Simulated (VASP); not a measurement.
# Ti6Cl in VASP: a series of runs

Ti6Cl is run at these levels: PBE; tasks: single point.

Everything below comes from runs of VASP 6.6.1. Logs are shortened: lines on timing, memory, paths and dates and some standing lists are left out, and cuts for length are marked.

## 1. The cell of the first run

The cell holds a slab with vacuum, 7 atoms: a = 4.604 Å, b = 4.604 Å, c = 19.997 Å, α = 90.00°, β = 90.00°, γ = 120.00°.

## 2. Single point, PBE

Contents of INCAR:

```
SYSTEM = Ti6Cl
  PREC = Accurate
  ENCUT = 400
  EDIFF = 1E-6
  ISMEAR = 0
  SIGMA = 0.1
  LREAL = .FALSE.
  LASPH = .TRUE.
  NELM = 120
  ALGO = Normal
  ISIF = 2
  LWAVE = .FALSE.
  LCHARG = .FALSE.
  LDIPOL = .TRUE.
  IDIPOL = 3
  DIPOL = 0.5 0.5 0.344
  GGA = PE
  NBANDS = 48
  GGA_COMPAT = .FALSE.
  NELMDL = -8
```

Contents of KPOINTS:

```
Automatic mesh
0
G
  6 6 1
  0 0 0
```

Contents of POSCAR:

```
Ti6Cl
1.0
    4.6037402203      0.0000000000      0.0000000000
   -2.3018701102      3.9869559832      0.0000000000
    0.0000000000      0.0000000000     19.9968207128
Ti Cl
6 1
Direct
    0.6666666667      0.3333333333      0.2000317979
    0.3333333333      0.6666666667      0.2470259952
    0.0000000000      0.0000000000      0.2940201925
    0.6666666667      0.3333333333      0.3353091043
    0.3333333333      0.6666666667      0.3717706994
    0.0000000000      0.0000000000      0.4249085810
    0.0000000000      0.0000000000      0.5349651157
```

Potentials or basis: VASP PAW PBE potentials, release 64 (Ti_sv, Cl).

The run is started by

```
$ cat potpaw_PBE.64/Ti_sv/POTCAR potpaw_PBE.64/Cl/POTCAR > POTCAR
$ mpirun -np 1 vasp_std > vasp.out
```

OUTCAR:

```text
SYSTEM = Ti6Cl
   PREC = Accurate
   ENCUT = 400
   EDIFF = 1E-6
   ISMEAR = 0
   LREAL = .FALSE.
   LASPH = .TRUE.
   NELM = 120
   ISIF = 2
   GGA = PE
   NELMDL = -8

 ion  position               nearest neighbor table
   1  0.667  0.333  0.200-   4 2.71   2 2.82   2 2.82   2 2.82
   2  0.333  0.667  0.247-   5 2.49   1 2.82   1 2.82   3 2.82   3 2.82   3 2.82   1 2.82
   3  0.000  0.000  0.294-   6 2.62   4 2.78   4 2.78   4 2.78   2 2.82   2 2.82   2 2.82
   4  0.667  0.333  0.335-   1 2.71   5 2.76   5 2.76   5 2.76   3 2.78   3 2.78   3 2.78
   5  0.333  0.667  0.372-   2 2.49   4 2.76   4 2.76   4 2.76   6 2.86   6 2.86   6 2.86
   6  0.000  0.000  0.425-   7 2.20   3 2.62   5 2.86   5 2.86   5 2.86
   7  0.000  0.000  0.535-   6 2.20

  LATTYP: Found a hexagonal cell.
 ALAT       =     4.6037402203
 C/A-ratio  =     4.3436031913

  Lattice vectors:

 A1 = (   4.6037402203,   0.0000000000,   0.0000000000)
 A2 = (  -2.3018701102,   3.9869559832,   0.0000000000)
 A3 = (   0.0000000000,   0.0000000000,  19.9968207128)

Analysis of symmetry for initial positions (statically):
=====================================================================
 Subroutine PRICEL returns:
 Original cell was already a primitive cell.

 Routine SETGRP: Setting up the symmetry group for a
 hexagonal supercell.

 Subroutine GETGRP returns: Found  6 space group operations
 (whereof  6 operations were pure point group operations)
 out of a pool of 24 trial point group operations.

The static configuration has the point symmetry C_3v.

Analysis of symmetry for dynamics (positions and initial velocities):
=====================================================================
 Subroutine PRICEL returns:
 Original cell was already a primitive cell.

 Routine SETGRP: Setting up the symmetry group for a
 hexagonal supercell.

 Subroutine GETGRP returns: Found  6 space group operations
 (whereof  6 operations were pure point group operations)
 out of a pool of 24 trial point group operations.

The dynamic configuration has the point symmetry C_3v.

 Subroutine INISYM returns: Found  6 space group operations
 (whereof  6 operations are pure point group operations),
 and found     1 'primitive' translations

----------------------------------------------------------------------------------------

                                     Primitive cell

  volume of cell :     367.0398

  direct lattice vectors                    reciprocal lattice vectors
     4.603740220  0.000000000  0.000000000     0.217214689  0.125408959  0.000000000
    -2.301870110  3.986955983  0.000000000     0.000000000  0.250817918  0.000000000
     0.000000000  0.000000000 19.996820713     0.000000000  0.000000000  0.050007949

  length of vectors
     4.603740220  4.603740220 19.996820713     0.250817918  0.250817918  0.050007949

  position of ions in fractional coordinates (direct lattice)
     0.666666667  0.333333333  0.200031798
     0.333333333  0.666666667  0.247025995
     0.000000000  0.000000000  0.294020192
     0.666666667  0.333333333  0.335309104
     0.333333333  0.666666667  0.371770699
     0.000000000  0.000000000  0.424908581
     0.000000000  0.000000000  0.534965116

  ion indices of the primitive-cell ions
   primitive index   ion index
                 1           1
                 2           2
                 3           3
                 4           4
                 5           5
                 6           6
                 7           7

----------------------------------------------------------------------------------------

 KPOINTS: Automatic mesh

Automatic generation of k-mesh.
 Grid dimensions read from file:
 generate k-points for:    6    6    1

 Generating k-lattice:

  Cartesian coordinates                     Fractional coordinates (reciprocal lattice)
     0.036202448  0.020901493  0.000000000     0.166666667  0.000000000  0.000000000
     0.000000000  0.041802986  0.000000000     0.000000000  0.166666667  0.000000000
     0.000000000  0.000000000  0.050007949     0.000000000  0.000000000  1.000000000

  Length of vectors
     0.041802986  0.041802986  0.050007949

  Shift w.r.t. Gamma in fractional coordinates (k-lattice)
     0.000000000  0.000000000  0.000000000

 Subroutine IBZKPT returns following result:
 ===========================================

 Found      7 irreducible k-points:

 Following reciprocal coordinates:
            Coordinates               Weight
  0.000000  0.000000  0.000000      1.000000
  0.166667  0.000000  0.000000      6.000000
  0.333333  0.000000  0.000000      6.000000
  0.500000 -0.000000  0.000000      3.000000
  0.166667  0.166667  0.000000      6.000000
  0.333333  0.166667  0.000000     12.000000
  0.333333  0.333333  0.000000      2.000000
   k-points           NKPTS =      7   k-points in BZ     NKDIM =      7   number of bands    NBANDS=     48
   number of dos      NEDOS =    301   number of ions     NIONS =      7
   total plane-waves  NPLWV = 126000
   dimension x,y,z NGX =    30 NGY =   30 NGZ =  140
   dimension x,y,z NGXF=    60 NGYF=   60 NGZF=  280
   ions per type =               6   1
   NGX,Y,Z   is equivalent  to a cutoff of  10.83, 10.83, 11.64 a.u.
   NGXF,Y,Z  is equivalent  to a cutoff of  21.67, 21.67, 23.28 a.u.
 SYSTEM =  Ti6Cl
   PREC   = accura    normal or accurate (medium, high low for compatibility)
   ISTART =      0    job   : 0-new  1-cont  2-samecut
   ICHARG =      2    charge: 1-file 2-atom 10-const
   ISPIN  =      1    spin polarized calculation?
   LNONCOLLINEAR =      F non collinear calculations
   LSORBIT =      F    spin-orbit coupling
   LASPH  =      T    aspherical Exc in radial PAW
   ENCUT  =  400.0 eV  29.40 Ry    5.42 a.u.   7.51  7.51 32.61*2*pi/ulx,y,z
   NELM   =    120;   NELMIN=  2; NELMDL= -8     # of ELM steps
   EDIFF  = 0.1E-05   stopping-criterion for ELM
   LREAL  =      F    real-space projection
   EDIFFG = 0.1E-04   stopping-criterion for IOM
   NSW    =      0    number of steps for IOM
   IBRION =     -1    ionic relax: 0-MD 1-quasi-New 2-CG
   NFREE  =      0    steps in history (QN), initial steepest desc. (CG)
   ISIF   =      2    stress and relaxation
   ISYM   =      2    0-nonsym 1-usesym 2-fastsym
   POTIM  = 0.5000    time-step for ionic-motion
   TEBEG  =    0.0;   TEEND  =   0.0 temperature during run
   PSTRESS=    0.0 pullay stress
   NELECT =      79.0000    total number of electrons
   NUPDOWN=      -1.0000    fix difference up-down
   EMIN   =  10.00;   EMAX   =-10.00  energy-range for DOS
   EFERMI =   0.00;   METHOD = LEGACY
   ISMEAR =     0;   SIGMA  =   0.10  broadening in eV -4-tet -1-fermi 0-gaus
   EFERMI_NEDOS =   21; number of points for ismear=-14 and -15
   IALGO  =     38    algorithm
   IMIX   =      4    mixing-type and parameters
     AMIX     =   0.40;   BMIX     =  1.00
     AMIX_MAG =   1.60;   BMIX_MAG =  1.00
  volume/ion in A,a.u.               =      52.43       353.84
  Fermi-wavevector in a.u.,A,eV,Ry     =   0.981099  1.854008 13.096357  0.962555
  Thomas-Fermi vector in A             =   2.112080
   LORBIT       =      0    0 simple, 1 ext, 2 COOP (PROOUT), +10 PAW based schemes
   GGA     = PE    functional components
   LHFCALC =     F    Hartree Fock is set to
   AEXX    =    0.0000 exact exchange contribution
   IVDW    =     0    specifies the selected vdW correction
   LEPSILON=     F    determine dielectric tensor
   LRPA    =     F    only Hartree local field effects (RPA)
 non-spin polarized calculation
 Gauss-broadening in eV      SIGMA  =   0.10
  energy-cutoff  :      400.00
  volume of cell :      367.04
 maximum number of plane-waves:      6715
   NGX = 15   NGY = 15   NGZ = 65

 dipolmoment           0.000000      0.000000     -0.157401 electrons x Angstroem

 number of electron      78.9999959 magnetization

 dipolmoment           0.000000      0.000000      0.263267 electrons x Angstroem

 Free energy of the ion-electron system (eV)
  ---------------------------------------------------
  ext. energy  EPLUGINS =         0.00000000
  ---------------------------------------------------
  free energy    TOTEN  =       -46.14839266 eV

  energy without entropy =      -46.05381974  energy(sigma->0) =      -46.10110620

 E-fermi :  -0.5331     XC(G=0):  -4.8627

 val. band max:       -0.5672149411   @ k =   0.1667   0.0000   0.0000
 cond. band min:      -0.5312590004   @ k =   0.1667   0.1667   0.0000
 fundamental gap:      0.0359559407
 Fermi energy:        -0.5331166713

 k-point     1 :       0.0000    0.0000    0.0000
  band No.  band energies     occupation
      1     -57.6064      2.00000
      2     -57.5765      2.00000
      3     -57.0255      2.00000
      4     -56.9139      2.00000
      5     -56.8455      2.00000
      6     -56.7468      2.00000
[... 40 lines left out ...]
     47       1.0529      0.00000
     48       1.2662      0.00000

 k-point     2 :       0.1667    0.0000    0.0000
  band No.  band energies     occupation
      1     -57.6059      2.00000
      2     -57.5761      2.00000
      3     -57.0163      2.00000
      4     -56.9169      2.00000
      5     -56.8507      2.00000
      6     -56.7496      2.00000
[... 40 lines left out ...]
     47       1.0277      0.00000
     48       1.2308      0.00000

 k-point     3 :       0.3333    0.0000    0.0000
  band No.  band energies     occupation
      1     -57.6047      2.00000
      2     -57.5750      2.00000
      3     -56.9926      2.00000
      4     -56.9261      2.00000
      5     -56.8625      2.00000
      6     -56.7545      2.00000
[... 193 lines left out ...]
     47       0.6752      0.00000
     48       0.8899      0.00000

 k-point     7 :       0.3333    0.3333    0.0000
  band No.  band energies     occupation
      1     -57.6038      2.00000
      2     -57.5741      2.00000
      3     -56.9668      2.00000
      4     -56.9359      2.00000
      5     -56.8768      2.00000
      6     -56.7577      2.00000
[... 40 lines left out ...]
     47       0.7533      0.00000
     48       0.8587      0.00000

------------------------ aborting loop because EDIFF is reached ----------------------------------------

 vacuum level on the upper side and lower side of the slab       (xc-potential included)         1.135        -1.390

  FORCE on cell =-STRESS in cart. coord.  units (eV):
  Direction    XX          YY          ZZ          XY          YZ          ZX
  --------------------------------------------------------------------------------------
  -------------------------------------------------------------------------------------
  Total       -2.9550469     -2.9550469      0.1153908      0.0000000      0.0000000     -0.0000000
  in kB      -12.8991698    -12.8991698      0.5036959      0.0000000      0.0000000     -0.0000000
  external PRESSURE =      -8.4315479 kB  Pullay stress =       0.0000000 kB

 VOLUME and BASIS-vectors are now :
 -----------------------------------------------------------------------------
  energy-cutoff  :      400.00
  volume of cell :      367.04
      direct lattice vectors                 reciprocal lattice vectors
     4.603740220  0.000000000  0.000000000     0.217214689  0.125408959  0.000000000
    -2.301870110  3.986955983  0.000000000     0.000000000  0.250817918  0.000000000
     0.000000000  0.000000000 19.996820713     0.000000000  0.000000000  0.050007949

 POSITION                                       TOTAL-FORCE (eV/Angst)
 -----------------------------------------------------------------------------------
      2.30187      1.32899      4.00000         0.000000      0.000000      0.007496
     -0.00000      2.65797      4.93973         0.000000      0.000000      0.490509
      0.00000      0.00000      5.87947        -0.000000     -0.000000     -0.875006
      2.30187      1.32899      6.70512         0.000000     -0.000000     -0.200689
     -0.00000      2.65797      7.43423        -0.000000      0.000000      0.111228
      0.00000      0.00000      8.49682        -0.000000      0.000000      0.460463
      0.00000      0.00000     10.69760        -0.000000      0.000000      0.005999
 -----------------------------------------------------------------------------------
    total drift:                                0.000000      0.000001     -0.000748

  FREE ENERGIE OF THE ION-ELECTRON SYSTEM (eV)
  ---------------------------------------------------
  free  energy   TOTEN  =       -46.1483926629 eV

  energy  without entropy=      -46.0538197436  energy(sigma->0) =      -46.10110620

 vacuum level on the upper side and lower side of the slab         5.432         2.809
```

Wall time 6.4 min (1 thread of Intel Xeon 8259CL, shared host); peak memory 0.37 GiB.

What came out:

```
Free energy            : -46.1484 eV
Largest force          : 0.875 eV/Å
Band gap on the k mesh : zero (an odd number of electrons rules out a gap without spin polarisation)
```

Forces in eV/Å, atoms in the order of the input:
```
Ti   0.000  0.000  0.007
Ti   0.000  0.000  0.491
Ti   0.000  0.000 -0.875
Ti   0.000  0.000 -0.201
Ti   0.000  0.000  0.111
Ti   0.000  0.000  0.460
Cl   0.000  0.000  0.006
```

Levels at points of the mesh, in eV from the Fermi level:
```tsv
k point	band 35	band 36	band 37	band 38	band 39	band 40	band 41	band 42	band 43	band 44
(0.00, 0.00, 0.00)	-0.89	-0.58	-0.46	-0.46	-0.16	-0.16	-0.15	0.03	0.03	0.59
(0.50, 0.00, 0.00)	-0.80	-0.58	-0.38	-0.25	-0.17	-0.07	0.03	0.35	0.39	0.94
```

## 3. Single point, PBE

Contents of INCAR:

```
  PREC = Accurate
  ENCUT = 400
  EDIFF = 1E-6
  ISMEAR = 0
  SIGMA = 0.1
  LREAL = False
  LASPH = True
  NELM = 120
  ALGO = Normal
  ISIF = 2
  LWAVE = False
  LCHARG = False
  LDIPOL = True
  IDIPOL = 3
  DIPOL = 0.5 0.5 0.338
  GGA = PE
  NBANDS = 48
  GGA_COMPAT = False
  NELMDL = -8
```

Contents of KPOINTS:

```
Automatic mesh
0
Gamma
  6 6 1
```

POSCAR, as its differences from that of step 2:

```diff
@@ -14,2 +14,2 @@
     0.0000000000      0.0000000000      0.4249085810
-    0.0000000000      0.0000000000      0.5349651157
+    0.3333333333      0.6666666667      0.4933340942
```

Potentials or basis: VASP PAW PBE potentials, release 64 (Ti_sv, Cl).

The run is started by

```
$ cat potpaw_PBE.64/Ti_sv/POTCAR potpaw_PBE.64/Cl/POTCAR > POTCAR
$ mpirun -np 1 vasp_std > vasp.out
```

It took 6.8 min on 1 thread of Intel Xeon 8259CL, shared host; peak memory 0.37 GiB.

The run converged. Its results:

```
Free energy            : -46.6526 eV
Largest force          : 0.720 eV/Å
Band gap on the k mesh : zero (an odd number of electrons rules out a gap without spin polarisation)
```

Forces on the atoms (eV/Å):
```
Ti   0.000  0.000  0.055
Ti   0.000  0.000  0.274
Ti   0.000  0.000 -0.622
Ti   0.000  0.000 -0.720
Ti   0.000  0.000  0.717
Ti   0.000  0.000  0.306
Cl   0.000  0.000 -0.009
```

Levels at points of the mesh, in eV from the Fermi level:
```
           k point  band 36  band 37  band 38  band 39  band 40  band 41  band 42  band 43  band 44  band 45
(0.00, 0.00, 0.00)    -0.51    -0.51    -0.47    -0.11    -0.11     0.06     0.06     0.12     0.50     0.85
(0.50, 0.00, 0.00)    -0.65    -0.41    -0.36    -0.22    -0.09    -0.02     0.32     0.44     0.59     0.79
```

## 4. Single point, PBE

Contents of INCAR:

```
ALGO     = Normal         # electronic algorithm
DIPOL    = 0.5 0.5 0.334
EDIFF    = 1E-6           # SCF threshold, eV
ENCUT    = 400            # plane-wave cutoff, eV
GGA      = PE             # functional
GGA_COMPAT= F            
IDIPOL   = 3            
ISIF     = 2              # what is computed and relaxed
ISMEAR   = 0              # smearing method
LASPH    = T              # aspherical terms in the spheres
LCHARG   = F              # write CHGCAR
LDIPOL   = T            
LREAL    = F              # projectors in reciprocal space
LWAVE    = F              # write WAVECAR
NBANDS   = 48             # bands
NELM     = 120            # most SCF steps
NELMDL   = -8           
PREC     = Accurate       # precision mode
SIGMA    = 0.1            # smearing width, eV
```

Contents of KPOINTS:

```
k-points
0
Gamma
  6 6 1
```

POSCAR, as its differences from that of step 3:

```diff
@@ -14,2 +14,2 @@
     0.0000000000      0.0000000000      0.4249085810
-    0.3333333333      0.6666666667      0.4933340942
+    0.6666666667      0.3333333333      0.4644961827
```

The run is started by

```
$ cat potpaw_PBE.64/Ti_sv/POTCAR potpaw_PBE.64/Cl/POTCAR > POTCAR
$ mpirun -np 1 vasp_std > vasp.out
```

Run time: 6.4 min. Hardware: 1 thread of Intel Xeon 8259CL, shared host; peak memory 0.37 GiB.

The run converged. Its results:

```
Free energy            : -45.9609 eV
Largest force          : 0.614 eV/Å
Band gap on the k mesh : zero (an odd number of electrons rules out a gap without spin polarisation)
```

Forces on the atoms (eV/Å):
```
Ti   0.000  0.000  0.070
Ti   0.000  0.000  0.614
Ti   0.000  0.000 -0.532
Ti   0.000  0.000 -0.394
Ti   0.000  0.000 -0.006
Ti   0.000  0.000  0.234
Cl   0.000  0.000  0.014
```

Levels at points of the mesh, in eV from the Fermi level:
```
           k point  band 38  band 39  band 40  band 41  band 42  band 43
(0.00, 0.00, 0.00)    -0.42    -0.08    -0.08     0.16     0.25     0.25
(0.50, 0.00, 0.00)    -0.42    -0.20    -0.05     0.26     0.26     0.33
```

## 5. Overview

| cell | gap on the mesh (eV) | largest force (eV/Å) |
| --- | --- | --- |
| as given, atomic positions A | none | 0.88 |
| as given, atomic positions B | none | 0.72 |
| as given, atomic positions C | none | 0.61 |

Alike in all rows: task single point; level PBE; potentials or basis VASP PAW PBE potentials, release 64 (Ti_sv, Cl); no spin polarisation; k mesh 6 × 6 × 1; cutoff (eV) 400; smearing gaussian 0.1 eV.

Total energies depend on the potentials used, so only differences within one code and one set of settings carry meaning.

The gap in the log of VASP goes by the Fermi energy; the results here count the filled bands.